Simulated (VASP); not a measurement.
# SiO2: GW quasiparticle gap

How does the gap of SiO2 change from the starting functional to GW? The cell has space group R32, a computed entry that need not be the common form of this compound. The start is a computed cell from the Materials Project.

Calculated with VASP 6.6.1; r2SCAN; plane waves and PAW (Si_GW, O_GW), in the first sound run; inputs show where later runs differ.

## (1) Set-up

The structure is trigonal, space group R32 (No. 155). Conventional cell: a = 7.951 Å, b = 7.951 Å, c = 7.850 Å, α = 90.00°, β = 90.00°, γ = 120.00°. Si has 4 O at 1.61 to 1.62 Å nearest. Nearest to O lie 2 Si at 1.62 Å. Nearest to O lie 2 Si at 1.61 Å. Farther neighbours and most contacts between anions are not listed.

## (2) Ground state

The orbitals come from a self-consistent r2SCAN run with a tight EDIFF and a narrow smearing. KPOINTS_OPT adds the bands along a path, which shows whether the mesh holds the band edges.

File INCAR:

```
SYSTEM = SiO2
PREC = Accurate
ENCUT = 440
EDIFF = 1E-08
NELM = 100
ISMEAR = 0
SIGMA = 0.01
LREAL = .FALSE.
ALGO = Normal
METAGGA = R2SCAN
LASPH = .TRUE.
NBANDS = 33
LORBIT = 11
LWAVE = .TRUE.
LCHARG = .FALSE.
KPAR = 8
```

File POSCAR:

```
SiO2
1.0
    3.9755720963      2.2952976200      2.6165425814
   -3.9755720963      2.2952976200      2.6165425814
    0.0000000000     -4.5905952400      2.6165425814
Si O
3 6
Direct
    0.7156709200      0.2843290800      0.5000000000
    0.5000000000      0.7156709200      0.2843290800
    0.2843290800      0.5000000000      0.7156709200
    0.3094882300      0.6905117700      0.5000000000
    0.5000000000      0.3094882300      0.6905117700
    0.6905117700      0.5000000000      0.3094882300
    0.0000000000      0.3335183400      0.6664816700
    0.6664816700      0.0000000000      0.3335183400
    0.3335183400      0.6664816700      0.0000000000
```

File KPOINTS:

```
Automatic mesh
0
Gamma
4 4 4
0 0 0
```

File KPOINTS_OPT:

```
Line mode
8
Line-mode
Reciprocal
  0.00000000   0.00000000   0.00000000 GAMMA
  0.44162533  -0.55837467   0.44162533 P

  0.44162533  -0.55837467   0.44162533 P
  0.50000000  -0.50000000   0.50000000 Z

  0.50000000  -0.50000000   0.50000000 Z
  0.38325066   0.38325066   0.38325066 Q

  0.38325066   0.38325066   0.38325066 Q
  0.00000000   0.00000000   0.00000000 GAMMA

  0.00000000   0.00000000   0.00000000 GAMMA
  0.50000000  -0.50000000   0.00000000 F

  0.50000000  -0.50000000   0.00000000 F
  0.55837467  -0.44162533  -0.44162533 P1

  0.55837467  -0.44162533  -0.44162533 P1
  0.61674934  -0.38325066  -0.38325066 Q1

  0.61674934  -0.38325066  -0.38325066 Q1
  0.50000000   0.00000000   0.00000000 L

  0.50000000   0.00000000   0.00000000 L
  0.50000000  -0.50000000   0.50000000 Z
```

PAW data sets: Si_GW and O_GW (PBE family, release 64).

On the command line:

```console
> mpirun -np 8 vasp_std
```

The program printed:

```text
[banner, memory and clock lines left out]
running    8 mpi-ranks, on    1 nodes
 distrk:  each k-point on    1 cores,    8 groups
 distr:  one band on    1 cores,    1 groups

 POSCAR found type information on POSCAR SiO
 POSCAR found :  2 types and       9 ions
|                                                                             |
|           W    W    AA    RRRRR   N    N  II  N    N   GGGG   !!!           |
|           W    W   A  A   R    R  NN   N  II  NN   N  G    G  !!!           |
|           W    W  A    A  R    R  N N  N  II  N N  N  G       !!!           |
|           W WW W  AAAAAA  RRRRR   N  N N  II  N  N N  G  GGG   !            |
|           WW  WW  A    A  R   R   N   NN  II  N   NN  G    G                |
|           W    W  A    A  R    R  N    N  II  N    N   GGGG   !!!           |
|                                                                             |
|     For optimal performance we recommend to set                             |
|       NCORE = 2 up to number-of-cores-per-socket                            |
|     NCORE specifies how many cores store one orbital (NPAR=cpu/NCORE).      |
|     This setting can greatly improve the performance of VASP for DFT.       |
|     The default, NCORE=1 might be grossly inefficient on modern             |
|     multi-core architectures or massively parallel machines. Do your        |
|     Unfortunately you need to use the default for GW and RPA                |
|     calculations (for HF NCORE is supported but not extensively tested      |
|     yet).                                                                   |
|                                                                             |

|                                                                             |
|               ----> ADVICE to this user running VASP <----                  |
|                                                                             |
|     You enforced a specific xc type in the INCAR file but a different       |
|     [... a line on the potential file left out ...]
|     I HOPE YOU KNOW WHAT YOU ARE DOING!                                     |
|                                                                             |

 LDA part: xc-table for (None), standard interpolation
 POSCAR, INCAR and KPOINTS ok, starting setup
 FFT: planning ... GRIDC
 FFT: planning ... GRID_SOFT
 FFT: planning ... GRID
 WAVECAR not read
 entering main loop
       N       E                     dE             d eps       ncg     rms          rms(c)
DAV:   1     0.411428410075E+03    0.41143E+03   -0.21812E+04   946   0.120E+03
DAV:   2    -0.679849196292E+02   -0.47941E+03   -0.45025E+03  1340   0.487E+02
DAV:   3    -0.111858046241E+03   -0.43873E+02   -0.43469E+02  1252   0.145E+02
DAV:   4    -0.113619216151E+03   -0.17612E+01   -0.17551E+01  1264   0.375E+01
DAV:   5    -0.113682749073E+03   -0.63533E-01   -0.63500E-01  1288   0.570E+00    0.169E+01
DAV:   6    -0.887813167893E+02    0.24901E+02   -0.18851E+01  1396   0.270E+01    0.549E+00
DAV:   7    -0.890270322434E+02   -0.24572E+00   -0.30559E+00  1354   0.133E+01    0.366E+00
DAV:   8    -0.892264737126E+02   -0.19944E+00   -0.71724E-01  1404   0.907E+00    0.183E+00
DAV:   9    -0.891547365674E+02    0.71737E-01   -0.33931E-01  1404   0.527E+00    0.179E-01
DAV:  10    -0.891602456736E+02   -0.55091E-02   -0.89131E-03  1172   0.807E-01    0.102E-01
DAV:  11    -0.891612127858E+02   -0.96711E-03   -0.13226E-03  1268   0.295E-01    0.473E-02
DAV:  12    -0.891614132613E+02   -0.20048E-03   -0.73002E-04  1444   0.230E-01    0.413E-02
DAV:  13    -0.891614308783E+02   -0.17617E-04   -0.22519E-04  1395   0.152E-01    0.143E-02
DAV:  14    -0.891614409533E+02   -0.10075E-04   -0.23860E-05  1188   0.571E-02    0.269E-03
DAV:  15    -0.891614422727E+02   -0.13194E-05   -0.55781E-06  1410   0.197E-02    0.384E-03
DAV:  16    -0.891614426643E+02   -0.39161E-06   -0.10603E-06  1308   0.130E-02    0.105E-03
DAV:  17    -0.891614426937E+02   -0.29384E-07   -0.21070E-07  1444   0.384E-03    0.346E-04
DAV:  18    -0.891614427159E+02   -0.22228E-07   -0.10557E-08   868   0.815E-04    0.218E-04
DAV:  19    -0.891614427116E+02    0.43296E-08   -0.29274E-09   776   0.666E-04
   1 F= -.89161443E+02 E0= -.89161443E+02  d E =-.853402E-18
 Start KPOINTS_OPT (optional k-point list driver)
k-point batch [1-13\72]
       N       E                     dE             ncg
DAV:   1     0.114080159016E+04   -0.10468E+05      946
DAV:   2    -0.473946568047E+04   -0.58803E+04     1372
DAV:   3    -0.525907540452E+04   -0.51961E+03     1204
DAV:   4    -0.528580956580E+04   -0.26734E+02     1386
DAV:   5    -0.528653511549E+04   -0.72555E+00     1234
DAV:   6    -0.528657399843E+04   -0.38883E-01     1484
DAV:   7    -0.528657458397E+04   -0.58553E-03     1297
DAV:   8    -0.528657461446E+04   -0.30497E-04     1420
DAV:   9    -0.528657461492E+04   -0.45468E-06     1214
DAV:  10    -0.528657461496E+04   -0.42902E-07      916
DAV:  11    -0.528657461496E+04   -0.14679E-08      779
[...]
k-point batch [66-72\72]
       N       E                     dE             ncg
DAV:   1     0.627497630192E+04   -0.66504E+04      478
DAV:   2     0.291021304239E+04   -0.33648E+04      732
DAV:   3     0.259319865020E+04   -0.31701E+03      644
DAV:   4     0.257556990705E+04   -0.17629E+02      714
DAV:   5     0.257509330466E+04   -0.47660E+00      707
DAV:   6     0.257507100586E+04   -0.22299E-01      788
DAV:   7     0.257507066124E+04   -0.34462E-03      682
DAV:   8     0.257507064234E+04   -0.18903E-04      756
DAV:   9     0.257507064197E+04   -0.37056E-06      700
DAV:  10     0.257507064194E+04   -0.25564E-07      506
DAV:  11     0.257507064194E+04   -0.19668E-08      419
 writing wavefunctions
```

Elapsed: 2.5 min, on 8 MPI ranks of AMD EPYC 7R43, shared host; peak memory 2 GiB.

Lines that name or quote the potential files are left out of all logs, and their timing lines are given in words.

OUTCAR, selected parts (step 2):

```text
ion  position               nearest neighbor table
   1  0.716  0.284  0.500-   8 1.61   7 1.61   5 1.62   6 1.62   2 2.97   3 2.97   3 3.08   2 3.08

  LATTYP: Found a trigonal (rhomboedric) cell.
 ALAT       =     5.2839246529
 COS(alpha) =    -0.1321814394

 Subroutine GETGRP returns: Found  6 space group operations
 (whereof  6 operations were pure point group operations)

The static configuration has the point symmetry D_3 .

 Found     13 irreducible k-points:

   k-points           NKPTS =     13   k-points in BZ     NKDIM =     13   number of bands    NBANDS=     33

   dimension x,y,z NGX =    36 NGY =   36 NGZ =   36
   dimension x,y,z NGXF=    72 NGYF=   72 NGZF=   72

   ENCUT  =  440.0 eV  32.34 Ry    5.69 a.u.   9.04  9.04  9.04*2*pi/ulx,y,z

   NELECT =      48.0000    total number of electrons

 k-points in reciprocal lattice and weights: Automatic mesh
   0.00000000  0.00000000  0.00000000       0.016
   0.25000000  0.00000000 -0.00000000       0.094
   0.50000000  0.00000000 -0.00000000       0.047
   0.25000000  0.25000000 -0.00000000       0.094
   0.50000000  0.25000000 -0.00000000       0.188
  -0.25000000  0.25000000  0.00000000       0.094
   0.50000000  0.50000000 -0.00000000       0.047
   0.25000000  0.25000000  0.25000000       0.031
   0.50000000  0.25000000  0.25000000       0.094
  -0.25000000  0.25000000  0.25000000       0.094
   0.50000000  0.50000000  0.25000000       0.094
  -0.25000000  0.50000000  0.25000000       0.094
   0.50000000  0.50000000  0.50000000       0.016

 average (electrostatic) potential at core
       1 -74.2197       2 -74.2197       3 -74.2197       4 -78.1786       5 -78.1786
       6 -78.1786       7 -78.3238       8 -78.3238       9 -78.3238

 E-fermi :  -1.3652

 k-point     1 :       0.0000    0.0000    0.0000
  band No.  band energies     occupation
    ...
     20      -2.2481      2.00000
     21      -2.2481      2.00000
     22      -1.7680      2.00000
     23      -1.7680      2.00000
     24      -1.4220      2.00000
     25       4.9517      0.00000
     26       8.4921      0.00000
     27       8.8756      0.00000
     28       9.0673      0.00000
     29       9.0673      0.00000
    ...

 k-point     2 :       0.2500    0.0000   -0.0000
  band No.  band energies     occupation
    ...
     20      -2.3087      2.00000
     21      -2.2420      2.00000
     22      -2.0767      2.00000
     23      -1.6238      2.00000
     24      -1.5067      2.00000
     25       5.5160      0.00000
     26       8.0367      0.00000
     27       8.6859      0.00000
     28       9.2118      0.00000
     29       9.3883      0.00000
    ...

 k-point     3 :       0.5000    0.0000   -0.0000
  band No.  band energies     occupation
    ...
     20      -2.4804      2.00000
     21      -2.2728      2.00000
     22      -2.2113      2.00000
     23      -1.6996      2.00000
     24      -1.4584      2.00000
     25       6.6280      0.00000
     26       7.0413      0.00000
     27       8.3705      0.00000
     28       9.1401      0.00000
     29       9.9782      0.00000
    ...

  Total       -2.0969069     -2.0969069     -1.8149387      0.0000000     -0.0000000     -0.0000000
  in kB      -23.4515760    -23.4515760    -20.2980753      0.0000000     -0.0000000     -0.0000000
  external PRESSURE =     -22.4004091 kB  Pullay stress =       0.0000000 kB

  energy-cutoff  :      440.00
  volume of cell :      143.26
      direct lattice vectors                 reciprocal lattice vectors
     3.975572096  2.295297620  2.616542581     0.125768063  0.072612225  0.127394576
    -3.975572096  2.295297620  2.616542581    -0.125768063  0.072612225  0.127394576
     0.000000000 -4.590595240  2.616542581     0.000000000 -0.145224450  0.127394576

 POSITION                                       TOTAL-FORCE (eV/Angst)
 -----------------------------------------------------------------------------------
      1.71483      0.00000      3.92481        -0.039887     -0.000000      0.000000
     -0.85742      1.48509      3.92481         0.019943     -0.034543      0.000000
     -0.85742     -1.48509      3.92481         0.019943      0.034543      0.000000
     -1.51479      0.00000      3.92481         0.009228     -0.000000     -0.000000
      0.75739     -1.31184      3.92481        -0.004614      0.007992      0.000000
      0.75739      1.31184      3.92481        -0.004614     -0.007992      0.000000
     -1.32593     -2.29402      2.61654        -0.001936      0.003354      0.000000
      2.64965     -0.00127      2.61654        -0.001936     -0.003354      0.000000
     -1.32372      2.29530      2.61654         0.003873     -0.000000      0.000000
 -----------------------------------------------------------------------------------
    total drift:                                0.000001      0.000000     -0.000106

  FREE ENERGIE OF THE ION-ELECTRON SYSTEM (eV)
  ---------------------------------------------------
  free  energy   TOTEN  =       -89.1614427116 eV

  energy  without entropy=      -89.1614427116  energy(sigma->0) =      -89.16144271

 total charge
# of ion       s       p       d       tot
------------------------------------------
    1        0.600   0.959   0.523   2.082
    2        0.600   0.959   0.523   2.082
    3        0.600   0.959   0.523   2.082
    4        1.532   3.659   0.000   5.191
    5        1.532   3.659   0.000   5.191
    6        1.532   3.659   0.000   5.191
    7        1.526   3.686   0.000   5.212
    8        1.526   3.686   0.000   5.212
    9        1.526   3.686   0.000   5.212
--------------------------------------------------
tot         10.975  24.911   1.570  37.456

[... 3 further parts left out ...]
```

The PAW data sets were made with PBE, which is usual practice but a small mismatch for other functionals.

Numbers from this step:

| Item | Value |
| --- | --- |
| free energy (TOTEN) | -89.1614 eV |
| Fermi energy | -1.365 eV |
| pressure | -2.240 GPa |
| least gap on mesh and path | 6.359 eV |
| least direct gap on mesh and path | 6.374 eV |

The highest empty bands on the path are converged less tightly, to about 0.1 eV. Electronic bands along the path, in eV, zero at the valence-band top; v1 is the highest filled band, c1 the lowest empty one:

```csv
point,v4,v3,v2,v1,c1,c2,c3,c4
Γ,-0.84,-0.36,-0.36,-0.01,6.36,9.90,10.28,10.47
0.43 of the way,-0.88,-0.61,-0.38,-0.21,7.33,9.57,10.24,10.54
P,-0.98,-0.93,-0.90,-0.61,9.27,9.82,10.04,10.74
0.57 of the way,-1.00,-0.99,-0.86,-0.71,9.31,9.80,10.25,10.58
Z,-1.00,-1.00,-0.79,-0.79,9.32,9.79,10.42,10.42
0.57 of the way,-0.98,-0.81,-0.48,-0.14,8.74,9.16,9.53,10.25
Q,-0.99,-0.93,-0.73,-0.40,9.20,9.74,9.77,10.70
0.43 of the way,-0.91,-0.77,-0.53,0.00,7.90,9.28,10.06,10.40
Γ,-0.84,-0.36,-0.36,-0.01,6.36,9.90,10.28,10.47
0.57 of the way,-0.89,-0.60,-0.45,-0.14,7.51,9.53,9.87,10.53
F,-0.98,-0.82,-0.46,-0.17,8.69,9.42,9.55,10.03
0.57 of the way,-0.99,-0.91,-0.59,-0.40,8.98,9.65,9.79,10.46
P1,-0.98,-0.93,-0.90,-0.61,9.27,9.82,10.04,10.74
0.43 of the way,-0.97,-0.97,-0.81,-0.52,9.24,9.82,9.90,10.79
Q1,-0.99,-0.93,-0.73,-0.40,9.20,9.74,9.77,10.70
0.43 of the way,-0.99,-0.68,-0.65,-0.10,8.73,8.88,9.81,10.54
L,-0.87,-0.80,-0.29,-0.05,8.04,8.45,9.78,10.55
0.43 of the way,-0.90,-0.87,-0.45,-0.28,8.59,8.70,10.20,10.38
Z,-1.00,-1.00,-0.79,-0.79,9.32,9.79,10.42,10.42
```

Of the projections kept (Si, O), the largest for each band there; the rest of the weight can lie on other orbitals:

```csv
point,v4,v3,v2,v1,c1,c2,c3,c4
Γ,O 0.93,O 0.97,O 0.97,O 0.98,O 0.72,O 0.79,Si 0.83,Si 0.73
P,O 0.93,O 0.94,O 0.94,O 0.95,O 0.91,O 0.87,Si 0.54,O 0.61
Z,O 0.93,O 0.93,O 0.94,O 0.94,O 0.90,O 0.89,O 0.51,O 0.51
Q,O 0.93,O 0.94,O 0.94,O 0.97,O 0.92,O 0.84,Si 0.56,Si 0.65
Γ,O 0.93,O 0.97,O 0.97,O 0.98,O 0.72,O 0.79,Si 0.83,Si 0.73
F,O 0.93,O 0.93,O 0.96,O 0.98,O 0.75,O 0.51,O 0.77,O 0.68
```

The cell has a gap of 6.36 eV on mesh and path and a pressure of -2.2 GPa, which holds the misfit of the given cell and coordinates with this functional, and any error of cutoff, mesh and data sets.

(Continued in part 2 of 3.)

[Lines on the potential files, build, host, timing and source positions are cut from VASP's logs without a mark.]

[Logs are printed without paths, hosts, clocks, repeated set-up lines and the standing remarks that a program may print on its own settings, such as how far it seeks lower states.]

[Hosts, paths, dates, database ids (printed as entryN), source tags and the programs' standing remarks are cut or masked in the printed files.]

[Pressures printed for these runs are not shown converged in the cutoff: they can be off by several GPa and have the wrong sign.]

[In band tables of VASP the shares of atoms and orbitals are scaled to a sum of 1 inside the atoms' spheres.]
